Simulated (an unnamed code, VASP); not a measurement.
**Ga27P27H (start site: H_i (bond centre, by P)): VASP beside the unnamed code**

One calculation is typed for both programs; each brings its own data sets. How far apart do they land? Of the first pair: The structure shown is the start of the unnamed-code relaxation below; VASP solves that cell, so the two are compared at the walk's first step.

Method: plane waves, with VASP 6.6.1 beside it; r2SCAN, in the unnamed code.

### 1. The starting structure

The cell holds 55 atoms: 27 Ga, 27 P and 1 H. Its edges and angles: a = 11.565 Å, b = 11.565 Å, c = 11.565 Å, α = 60.0°, β = 60.0°, γ = 60.0°. It derives from GaP (GaP (F-43m)). Nearest the centre at fractional (0.625, 0.625, 0.292): H55 at 0.05 Å, P40 at 1.14 Å, Ga26 at 1.14 Å, P43 at 2.92 Å, P41 at 2.96 Å, Ga25 at 2.99 Å, Ga23 at 3.00 Å, Ga17 at 3.01 Å. The cell carries charge +1.

Coordinates:

```
Ga P H
1.0
     0.00000    8.17744    8.17744
     8.17744    0.00000    8.17744
     8.17744    8.17744    0.00000
Ga P H
27 27 1
Direct
  0.99939 0.00183 0.00342
  0.99676 0.00495 0.33317
  0.00489 0.99988 0.66512
  0.99474 0.33458 0.00159
  0.99841 0.33544 0.32920
  0.99933 0.33281 0.66298
  0.99621 0.66451 0.00220
  0.00507 0.66482 0.33036
  0.00489 0.66476 0.66683
  0.33189 0.99694 0.00501
  0.32834 0.00024 0.33641
  0.32944 0.99951 0.66635
  0.33770 0.33330 0.99994
  0.33788 0.33433 0.33018
  0.32926 0.33171 0.67044
  0.32895 0.66891 0.99865
  0.33097 0.66347 0.33440
  0.32975 0.67008 0.66934
  0.66237 0.00043 0.99957
  0.66561 0.99548 0.33556
  0.67014 0.99658 0.66928
  0.67118 0.33134 0.00092
  0.67008 0.32865 0.33525
  0.66836 0.33464 0.66897
  0.67185 0.66549 0.99719
  0.66531 0.66262 0.33464
  0.66940 0.66842 0.66732
  0.24592 0.25301 0.25289
  0.25521 0.24812 0.58074
  0.24775 0.24629 0.91985
  0.24568 0.58759 0.24934
  0.25130 0.58771 0.58050
  0.24519 0.58319 0.92021
  0.24641 0.91606 0.25485
  0.24794 0.92077 0.57970
  0.25167 0.91300 0.92083
  0.57970 0.25051 0.25466
  0.57983 0.25112 0.58129
  0.58386 0.25051 0.91184
  0.58515 0.58184 0.25387
  0.58295 0.57891 0.58405
  0.58074 0.58759 0.91814
  0.58545 0.91184 0.24953
  0.58447 0.92089 0.58203
  0.58582 0.91869 0.91147
  0.91392 0.25479 0.24733
  0.91428 0.25124 0.58007
  0.92156 0.25032 0.91422
  0.91887 0.58368 0.25252
  0.92028 0.58227 0.57885
  0.91918 0.58692 0.91331
  0.91490 0.92089 0.25136
  0.91324 0.91850 0.58087
  0.92046 0.91777 0.91642
  0.62006 0.62532 0.29502
```

### 2. The unnamed code: relaxation, r2SCAN

The unnamed code runs on its PAW soft_1 files.

The two programs are compared at the cell with which this relaxation starts, whose forces are those of its first step.

Input file input.yaml:

```yaml
crystal:
  lattice:
    - [0.0, 2.7258125, 2.7258125]
    - [2.7258125, 0.0, 2.7258125]
    - [2.7258125, 2.7258125, 0.0]
  atoms:
    - { symbol: Ga, position: [0.0, 0.0, 0.0] }
    - { symbol: P, position: [0.75, 0.75, 0.75] }
  supercell: [3, 3, 3]
  defects: [{ interstitial: { symbol: H, position: [0.625, 0.625, 0.291667] } }]
total_charge: 1
basis:
  ecutwfc: 500
  xc_grid: 2
hamiltonian:
  xc: r2scan
  pseudopotentials: { kind: paw, paw: { folder: soft_1 } }
kpoints:
  mp_grid: { grid: [2, 2, 2], shift: [0.5, 0.5, 0.5] }
scf:
  occupations: { method: fixed }
  max_iter: 60
output:
  forces: true
  charged_corrections:
    epsilon: 10.68
    static_epsilon: 12.72
    defect_position: [0.625, 0.625, 0.291667]
relax:
  f_tol: 0.02
  max_steps: 60
  random_displacement: { amplitude: 0.05, seed: 174 }
checkpoint:
  write: "../qp1.relax.run"
  compress: false
  write_wavefunctions: true
  write_every: 100000
```

Launch:

```sh
dft run input.yaml --threads 32 --pin off --max-ram 84787MiB --backend cuda --events-out ev --progress --plain --runs-dir out --max-vram 78GiB
```

Numbers of over 12 decimals in the logs are rounded to 6 here.

Output:

```text
Engine: dft, aarch64-unknown-linux-gnu
Pseudopotentials: kind: paw
Pseudopotential: Ga, paw, valence charge 13, recommended cutoff 500 eV (meta_gga), soft_1/Ga.paw
Pseudopotential: P, paw, valence charge 5, recommended cutoff 500 eV (meta_gga), soft_1/P.paw
Pseudopotential: H, paw, valence charge 1, recommended cutoff 500 eV (meta_gga), soft_1/H.paw
Functional definition: r2SCAN
  parameter k0 = 0.174
  parameter k1 = 0.065
  parameter a1 = 4.9479
  exchange = r2scan_x(k0 = k0, k1 = k1, a1 = a1)
  correlation = r2scan_c
[...]
Crystal: 55 atoms, lattice volume = 1093.658 Å³
Basis set: ecut = 500 eV, 27725 PW (Γ), exchange–correlation on 180×180×180 points (8 copies of the dense FFT grid, shifted against one another)
Bands: 298, of which v1, the nominal top of the filled ones, is band 243 counted from 1 (242 counted from 0)
Symmetry: 1 space group operations
k-points: 4 of 8 (time reversal used)
Non-local potential: Ga, projectors of the file, l = 0: 2, l = 1: 2, l = 2: 3, l = 3: 1
Non-local potential: P, projectors of the file, l = 0: 2, l = 1: 2, l = 2: 1
Non-local potential: H, projectors of the file, l = 0: 2, l = 1: 1
PAW form: soft (Blöchl's): semilocal exchange-correlation on the pseudo side does not see the compensation charge
PAW frozen core: Ga, regenerated for the run's functional (the file was generated under x = pbe(κ = 0.804, μ = 0.219515), c = pbe(β = 0.066725))
PAW frozen core: P, regenerated for the run's functional (the file was generated under x = pbe(κ = 0.804, μ = 0.219515), c = pbe(β = 0.066725))
PAW one-centre angular grid: Ga, 590 points (default); XC on 160 Gauss nodes
PAW one-centre angular grid: P, 302 points (default); XC on 160 Gauss nodes
PAW one-centre angular grid: H, 302 points (default); XC on 160 Gauss nodes
Initial density: superposition of atomic densities (chi_scale 0.1, normalization cell, long waves kept (reshape's long-wave potential 0.02 eV rms))
Initial wavefunctions: pseudopotential atomic-orbital guess
[...]
Functional: x = r2scan, c = r2scan; τ floored in thin density (d = 2e-4 eV/Å³)
SCF iter   1: F=—  HF=-122880.844128 eV  |Δ(HF+E_count)|=         —  Δρ=5.55e-2  dr2=2.13e1  dr2_τ=5.70e-1  Hψ=4140
preconditioner: auto → Resta (q_TF=auto, 2.383 Å⁻¹)  ε∞=3.8  [insulator: Δε(μ)=2.242 eV  Ē_g=14.847 eV  n_scr=258 (ndim 8)  ℏωp=24.8 eV  f_vac=0.000  ε∞_Penn≈3.8]
SCF iter   2: F=—  HF=-122879.316773 eV  |Δ(HF+E_count)|=    1.53e0  Δρ=3.06e-2  dr2=6.77e0  dr2_τ=4.66e-2  Hψ=2091
[...]
SCF iter   8: F=-122879.328456 eV  HF=-122879.328464 eV  |Δ(HF+E_count)|=   1.32e-5  Δρ=2.17e-5  dr2=4.58e-6  dr2_τ=6.97e-8  Hψ=5096
SCF 1 converged in 8 iterations: F = -122879.328456 eV  dr2 = 4.58e-6
  greatest PAW one-centre occupation: 0.994 electrons in one spin orbital (limit 2), on the Ga atom at site 50 (counted from 0), in its partial waves of l = 2
relax step   1: F+E_penalty+E_count = -122879.32845600 eV  Δ(F+E_penalty+E_count) = +0.000e0 eV  max|allowed force component| = 1.066e1 eV/Å  Δτ_max = 0.0000 Å  (8 SCF iters, dr2 threshold 1.00e-5 eV, accepted)
[... from here on, the SCF cycles and remarks between the steps are left out ...]
relax step   2: F+E_penalty+E_count = -122883.34312931 eV  Δ(F+E_penalty+E_count) = -4.015e0 eV  max|allowed force component| = 5.126e0 eV/Å  Δτ_max = 0.1665 Å  (6 SCF iters, dr2 threshold 1.00e-4 eV, accepted)
relax step   3: F+E_penalty+E_count = -122884.78167116 eV  Δ(F+E_penalty+E_count) = -1.439e0 eV  max|allowed force component| = 2.631e0 eV/Å  Δτ_max = 0.2000 Å  (6 SCF iters, dr2 threshold 1.00e-4 eV, accepted)
relax step   4: F+E_penalty+E_count = -122885.38278328 eV  Δ(F+E_penalty+E_count) = -6.011e-1 eV  max|allowed force component| = 8.036e-1 eV/Å  Δτ_max = 0.1536 Å  (6 SCF iters, dr2 threshold 1.00e-4 eV, accepted)
relax step   5: F+E_penalty+E_count = -122885.49256971 eV  Δ(F+E_penalty+E_count) = -1.098e-1 eV  max|allowed force component| = 2.182e-1 eV/Å  Δτ_max = 0.1789 Å  (6 SCF iters, dr2 threshold 6.02e-5 eV, accepted)
relax step   6: F+E_penalty+E_count = -122885.50623500 eV  Δ(F+E_penalty+E_count) = -1.367e-2 eV  max|allowed force component| = 1.001e-1 eV/Å  Δτ_max = 0.0440 Å  (6 SCF iters, dr2 threshold 3.51e-6 eV, accepted)
relax step   7: F+E_penalty+E_count = -122885.50744320 eV  Δ(F+E_penalty+E_count) = -1.208e-3 eV  max|allowed force component| = 6.862e-3 eV/Å  Δτ_max = 0.0190 Å  (5 SCF iters, dr2 threshold 7.39e-7 eV, accepted)
relax step   8: F+E_penalty+E_count = -122885.50744352 eV  Δ(F+E_penalty+E_count) = -3.195e-7 eV  max|allowed force component| = 6.894e-3 eV/Å  Δτ_max = 0.0000 Å  (3 SCF iters, accepted)
[...]
NSCF: frozen V_eff on 4 k-points
the band table was solved once a step of the walk had ended and its energy, with any forces and stress, was formed, with the checks that follow a solve (5735 applications of the Hamiltonian). They found nothing against the state; the energy, forces and stress were not computed again (output.eigenvalues in the input reference)
[...]
iter 1 solved again at ethr=1.06e-11 eV; its pass at ethr=3.10e-3 eV (dr2=5.15e-8 eV) is discarded
SCF iter   1: F=—  HF=-122885.507444 eV  |Δ(HF+E_count)|=         —  Δρ=1.99e-6  dr2=5.12e-8  dr2_τ=5.78e-10  Hψ=4441
[...]
SCF iter   2: F=-122885.507444 eV  HF=-122885.507444 eV  |Δ(HF+E_count)|=   1.53e-8  Δρ=1.29e-6  dr2=2.33e-8  dr2_τ=2.35e-10  Hψ=3152
SCF 9 converged in 2 iterations: F = -122885.507444 eV  dr2 = 2.33e-8
[...]
NSCF: frozen V_eff on 4 k-points
the band table was solved once a step of the walk had ended and its energy, with any forces and stress, was formed, with the checks that follow a solve (4282 applications of the Hamiltonian). They found nothing against the state; the energy, forces and stress were not computed again (output.eigenvalues in the input reference)
SCF converged after 2 iterations
Free energy (F): -122885.507444 eV
Harris-Foulkes:  -122885.507444 eV  (|F-HF|=1.00e-8)
Internal energy: -122885.507444 eV  (E = F + TS)
E sigma→0 (E₀):  -122885.507444 eV
Fermi energy:    6.752990 eV
--- Per-component energies (eV) ---
  E_band       = -1835.247138
  E_kinetic    = 4869.407758
  E_local      = -45415.261876  (includes V_loc(G=0)·N_el)
  E_nonlocal   = -1594.890712
  E_hartree    = 27548.973222
  E_xc         = -3396.635205
  E_vxc        = -3327.258705  (∫ρ·V_xc dr)
  E_paw        = -69472.204444  (= ΣΔE_a)
  E_vpaw       = -11624.521312  (= ΣTr[D̂ρ^β])
  E_aug_tail   = 0.000752  (compensation charges beyond the density's cutoff)
  E_vtau       = 159.329864  (kinetic-family band-sum trace: ∫τ·v_τ [+ j·A + Jᵃ·Aᵃ] dr)
  E_ewald      = -35404.811434
  E_core_change = -20.085504  (= ΣΔE_core)
  E_smearing   = -0.000000  (= −TS)
  E_closure    = 0.000000  (closes the sum)
  E_deformation_potential = 13.489210  (in the stress; not in F)
  Σ components = -122885.507444   (vs F -122885.507444, Δ=0.00e0)
--- Forces (eV/Å), atoms counted from 1 ---
  atom   1  Ga    -0.00005497    -0.00080724    -0.00152675
  atom   2  P      0.00036265    -0.00013315     0.00039209
  atom   3  Ga     0.00177775    -0.00136621     0.00136917
  atom   4  P      0.00009948    -0.00025913     0.00000194
  atom   5  Ga    -0.00015767    -0.00130496    -0.00036419
  atom   6  P     -0.00004170    -0.00027502     0.00014438
  [... 49 more lines of this table ...]
  max |Σ_I F_I| component: 3.26e-4 eV/Å
--- Charged-cell corrections in eV (Makov–Payne, q = +1.000 e, ε = 12.720) ---
  F (periodic)     = -122885.507444  (uncorrected; the corrections below are reported, never added to it)
  E_corr1          = +0.158677  (monopole, q²α_M/2εL)
  F Makov-Payne    = -122885.348767  (F + E_corr1; no measured alignment; for a localised charge, not one spread in a band: unchecked)
  no potential alignment in this run, which stands beside a crystal: run the host's input off dft write-host-input, and read the two finished runs by dft place-levels (neither reads a slab, a wire or a sheet, whose cell leaves a vacuum)
--- Band table (eV) ---
  k-point 0: bands = ["-8.7966", "-8.6531", "-8.6524", "-8.5879", "-8.5873", "-8.2428", "-8.2002", "-8.1998", "-8.1913", "-8.1892", "-8.1886", "-8.1873", "-8.1803", "-8.1782", "-8.1781", "-8.1719", "-
  k-point 1: bands = ["-8.7965", "-8.6531", "-8.6524", "-8.5879", "-8.5873", "-8.2432", "-8.2039", "-8.2002", "-8.1913", "-8.1899", "-8.1873", "-8.1869", "-8.1789", "-8.1774", "-8.1770", "-8.1717", "-
  k-point 2: bands = ["-8.7965", "-8.6530", "-8.6524", "-8.5879", "-8.5873", "-8.2432", "-8.2041", "-8.2000", "-8.1911", "-8.1899", "-8.1876", "-8.1870", "-8.1788", "-8.1773", "-8.1771", "-8.1717", "-
  k-point 3: bands = ["-8.7965", "-8.6531", "-8.6524", "-8.5878", "-8.5873", "-8.2432", "-8.2038", "-8.2003", "-8.1913", "-8.1901", "-8.1873", "-8.1868", "-8.1790", "-8.1773", "-8.1770", "-8.1717", "-
--- Relaxed structure (8 steps of the walk, 8 accepted, 0 SCFs on fresh bases) ---
  F+E_penalty+E_count = -122885.50744352 eV   max|allowed force component| = 6.894e-3 eV/Å
  atoms:
    - { symbol: Ga, position: [0.000241005, 0.000641578, 0.000214095] }
    - { symbol: P, position: [0.249445, 0.249604, 0.249611] }
    - { symbol: Ga, position: [-7.871633568926862e-5, 0.00026452, 0.334117] }
    - { symbol: P, position: [0.249712, 0.250123, 0.583568] }
    - { symbol: Ga, position: [-0.000212681, 0.000116238, 0.666844] }
    - { symbol: P, position: [0.249516, 0.249852, 0.916573] }
  [... 49 more lines of this table ...]
```

Elapsed: 12 s, on 1 × NVIDIA GB200 (shared by up to 2 runs) with 32 threads of Arm Neoverse V2, shared host; peak memory 3.1 GiB.

Reading the cycles: dr2 is the Hartree energy of the density residual (eV), the measure of convergence; HF is the Harris–Foulkes estimate of the energy, which meets the free energy F at convergence.

### 3. VASP: single point, r2SCAN, start cell, pair 1

The same cell, functional and mesh now go to VASP, with its own data sets.

Lines of VASP's logs that name or quote its potential files are left out.

Input file INCAR:

```
SYSTEM = Ga27P27H
PREC = Accurate
ENCUT = 440
EDIFF = 1E-06
NELM = 120
ISMEAR = 0
SIGMA = 0.01
LREAL = Auto
ALGO = Normal
METAGGA = R2SCAN
LASPH = .TRUE.
NELECT = 486
NBANDS = 281
LORBIT = 11
LWAVE = .FALSE.
LCHARG = .FALSE.
ISIF = 2
ISYM = 0
GGA_COMPAT = .FALSE.
EFERMI = MIDGAP
LMIXTAU = .TRUE.
```

Input file POSCAR:

```
Ga27P27H
1.0
    0.0000000000      8.1774375000      8.1774375000
    8.1774375000      0.0000000000      8.1774375000
    8.1774375000      8.1774375000      0.0000000000
Ga P H
27 27 1
Direct
    0.9993885615      0.0018343155      0.0034240555
    0.9967593760      0.0049526517      0.3331728307
    0.0048915079      0.9998777123      0.6651227845
    0.9947416290      0.3345791392      0.0015897401
    0.9984102599      0.3354351531      0.3291984806
    0.9993274177      0.3328059676      0.6629827498
    0.9962090814      0.6645113460      0.0022011785
    0.0050749394      0.6648170652      0.3303602137
    0.0048915079      0.6647559214      0.6668348123
    0.3318888099      0.9969428076      0.0050137956
    0.3283424667      0.0002445754      0.3364134547
    0.3294430560      0.9995108492      0.6663456615
    0.3376974755      0.3332951184      0.9999388562
    0.3378809071      0.3343345639      0.3301767822
    0.3292596244      0.3317053784      0.6704422993
    0.3289539052      0.6689137031      0.9986548353
    0.3309716522      0.6634719006      0.3343957077
    0.3297487752      0.6700754362      0.6693417100
    0.6623713113      0.0004280069      0.9995719931
    0.6656119353      0.9954753552      0.3355574408
    0.6701365801      0.9965759445      0.6692805662
    0.6711760255      0.3313385153      0.0009171577
    0.6700754362      0.3286481859      0.3352517216
    0.6683634085      0.3346402831      0.6689748469
    0.6718486078      0.6654896476      0.9971873830
    0.6653062160      0.6626158867      0.3346402831
    0.6694028539      0.6684245523      0.6673239630
    0.2459205589      0.2530132453      0.2528909576
    0.2552144238      0.2481217374      0.5807442735
    0.2477548743      0.2462874219      0.9198480575
    0.2456759835      0.5875923845      0.2493446144
    0.2513012175      0.5877146722      0.5804996981
    0.2451868327      0.5831900274      0.9202149206
    0.2464097096      0.9160571389      0.2548475607
    0.2479383059      0.9207652153      0.5797048281
    0.2516680806      0.9129999465      0.9208263591
    0.5797048281      0.2505063475      0.2546641292
    0.5798271158      0.2511177860      0.5812945681
    0.5838626098      0.2505063475      0.9118382134
    0.5851466306      0.5818448628      0.2538692592
    0.5829454520      0.5789099580      0.5840460413
    0.5807442735      0.5875923845      0.9181360298
    0.5854523498      0.9118382134      0.2495280459
    0.5844740483      0.9208875030      0.5820282943
    0.5858192129      0.9186863244      0.9114713503
    0.9139171042      0.2547864169      0.2473268674
    0.9142839673      0.2512400737      0.5800716912
    0.9215600853      0.2503229160      0.9142228235
    0.9188697560      0.5836791782      0.2525240945
    0.9202760645      0.5822728697      0.5788488142
    0.9191754752      0.5869198022      0.9133056657
    0.9148954058      0.9208875030      0.2513623614
    0.9132445219      0.9185028929      0.5808665612
    0.9204594960      0.9177691667      0.9164240020
    0.6200597681      0.6253181391      0.2950190692
```

Input file KPOINTS:

```
Points of the shifted mesh
8
Reciprocal
 0.2500000000  0.2500000000  0.2500000000 1
 0.2500000000  0.2500000000  0.7500000000 1
 0.2500000000  0.7500000000  0.2500000000 1
 0.2500000000  0.7500000000  0.7500000000 1
 0.7500000000  0.2500000000  0.2500000000 1
 0.7500000000  0.2500000000  0.7500000000 1
 0.7500000000  0.7500000000  0.2500000000 1
 0.7500000000  0.7500000000  0.7500000000 1
```

Potentials, in the order of the species: Ga_d, P and H (PBE family, release 64).

Launch:

```sh
export OMP_NUM_THREADS=3
mpirun -np 1 vasp_std
```

Output:

```text
[banner, memory and clock lines left out]
running    1 mpi-ranks, on    1 nodes
[...]
Offloading initialized ...    1 GPUs detected
[...]
|                                                                             |
|               ----> ADVICE to this user running VASP <----                  |
|                                                                             |
|     You enforced a specific xc type in the INCAR file but a different       |
|     [... a line on the potential file left out ...]
|     I HOPE YOU KNOW WHAT YOU ARE DOING!                                     |
|                                                                             |

 LDA part: xc-table for (None), standard interpolation
 POSCAR, INCAR and KPOINTS ok, starting setup
[...]
entering main loop
       N       E                     dE             d eps       ncg     rms          rms(c)
DAV:   1     0.604055164358E+04    0.60406E+04   -0.17852E+05  4544   0.241E+03
DAV:   2     0.934299483620E+03   -0.51063E+04   -0.49754E+04  4544   0.699E+02
DAV:   3    -0.466627364728E+03   -0.14009E+04   -0.13113E+04  5445   0.240E+02
DAV:   4    -0.630440318347E+03   -0.16381E+03   -0.16070E+03  5380   0.782E+01
DAV:   5    -0.642416498365E+03   -0.11976E+02   -0.11914E+02  6952   0.222E+01BRMIX: very serious problems
 the old and the new charge density differ
 old charge density:   487.00000 new  486.00000
    0.273E+01
DAV:   6    -0.580709942329E+03    0.61707E+02   -0.20529E+01  6128   0.241E+01    0.173E+01
DAV:   7    -0.580712036386E+03   -0.20941E-02   -0.14566E+01  5280   0.963E+00    0.612E+00
DAV:   8    -0.580766339587E+03   -0.54303E-01   -0.13826E+00  5720   0.924E+00    0.307E+00
DAV:   9    -0.580715238376E+03    0.51101E-01   -0.35359E-01  5440   0.354E+00    0.883E-01
[...]
DAV:  19    -0.580722644450E+03    0.69623E-05   -0.34439E-07  2752   0.190E-02    0.304E-02
DAV:  20    -0.580722621837E+03    0.22614E-04   -0.36339E-05  5344   0.138E-01    0.241E-02
DAV:  21    -0.580722622416E+03   -0.57947E-06   -0.94042E-06  4616   0.963E-03
   1 F= -.58072262E+03 E0= -.58072262E+03  d E =0.000000E+00
```

Hardware: 1 × NVIDIA H100 80GB HBM3 (shared with other runs) with 1 MPI rank × 3 threads of AMD EPYC 7R13 (Zen 3), shared host.

From OUTCAR (step 3):

```text
  Total        2.7541686      2.6288460      2.5711531     11.5004209     10.9952338      7.6747520
  in kB        4.0347758      3.8511819      3.7666636     16.8477776     16.1076933     11.2432854
  external PRESSURE =       3.8842071 kB  Pullay stress =       0.0000000 kB

 POSITION                                       TOTAL-FORCE (eV/Angst)
 -----------------------------------------------------------------------------------
      0.04300      8.20044      8.18744        -0.296225      0.078797      0.022276
      2.76500     10.87544      8.19144        -0.064495      0.069672     -0.167295
     13.61544      5.47900      8.21644         0.277495     -0.624617     -0.661206
      2.74900      8.14744     10.87044        -0.231208      0.113381      0.648608
      5.43500     10.85644     10.90744         0.275970      0.318510     -0.049554
      8.14300     13.59344     10.89344        -0.190016      0.259746      0.309037
      5.45200      8.16444     13.58044         0.498475      0.098852      0.620338
      8.13800      2.74300      5.47800         1.172620     -0.384343     -0.026929
     10.88900      5.49300      5.47600        -0.130240     -0.853755      0.075645
      8.19344      2.75500     10.86644        -0.144443     -0.011614      0.241431
      2.75300      5.43600      2.68700        -0.267018     -0.109044      0.629779
     13.62244      8.14300     10.86744         0.158253      0.569870      0.338105
     10.90244     10.93844      5.48700        -0.028862     -0.382637     -0.576795
      5.43400      5.46300      5.49700         0.539774     -0.368953     -0.557404
[...]
-----------------------------------------------------------------------------------
    total drift:                               -0.016949      0.040223     -0.006216

  FREE ENERGIE OF THE ION-ELECTRON SYSTEM (eV)
  ---------------------------------------------------
  free  energy   TOTEN  =      -580.7226224160 eV

  energy  without entropy=     -580.7226224160  energy(sigma->0) =     -580.72262242

[... 2 further parts left out ...]
```

The run ends at a pressure of 0.39 GPa, with forces up to 17 eV/Å.

[end of part 1 of 2]

[Lines on the potential files, build, host, timing and source positions are cut from VASP's logs without a mark.]

[Logs are printed without paths, hosts, clocks, repeated set-up lines and the standing remarks that a program may print on its own settings, such as how far it seeks lower states.]

[Hosts, paths, dates, database ids (printed as entryN), source tags and the programs' standing remarks are cut or masked in the printed files.]

[VASP runs that did not converge can be left out without a line of their own.]
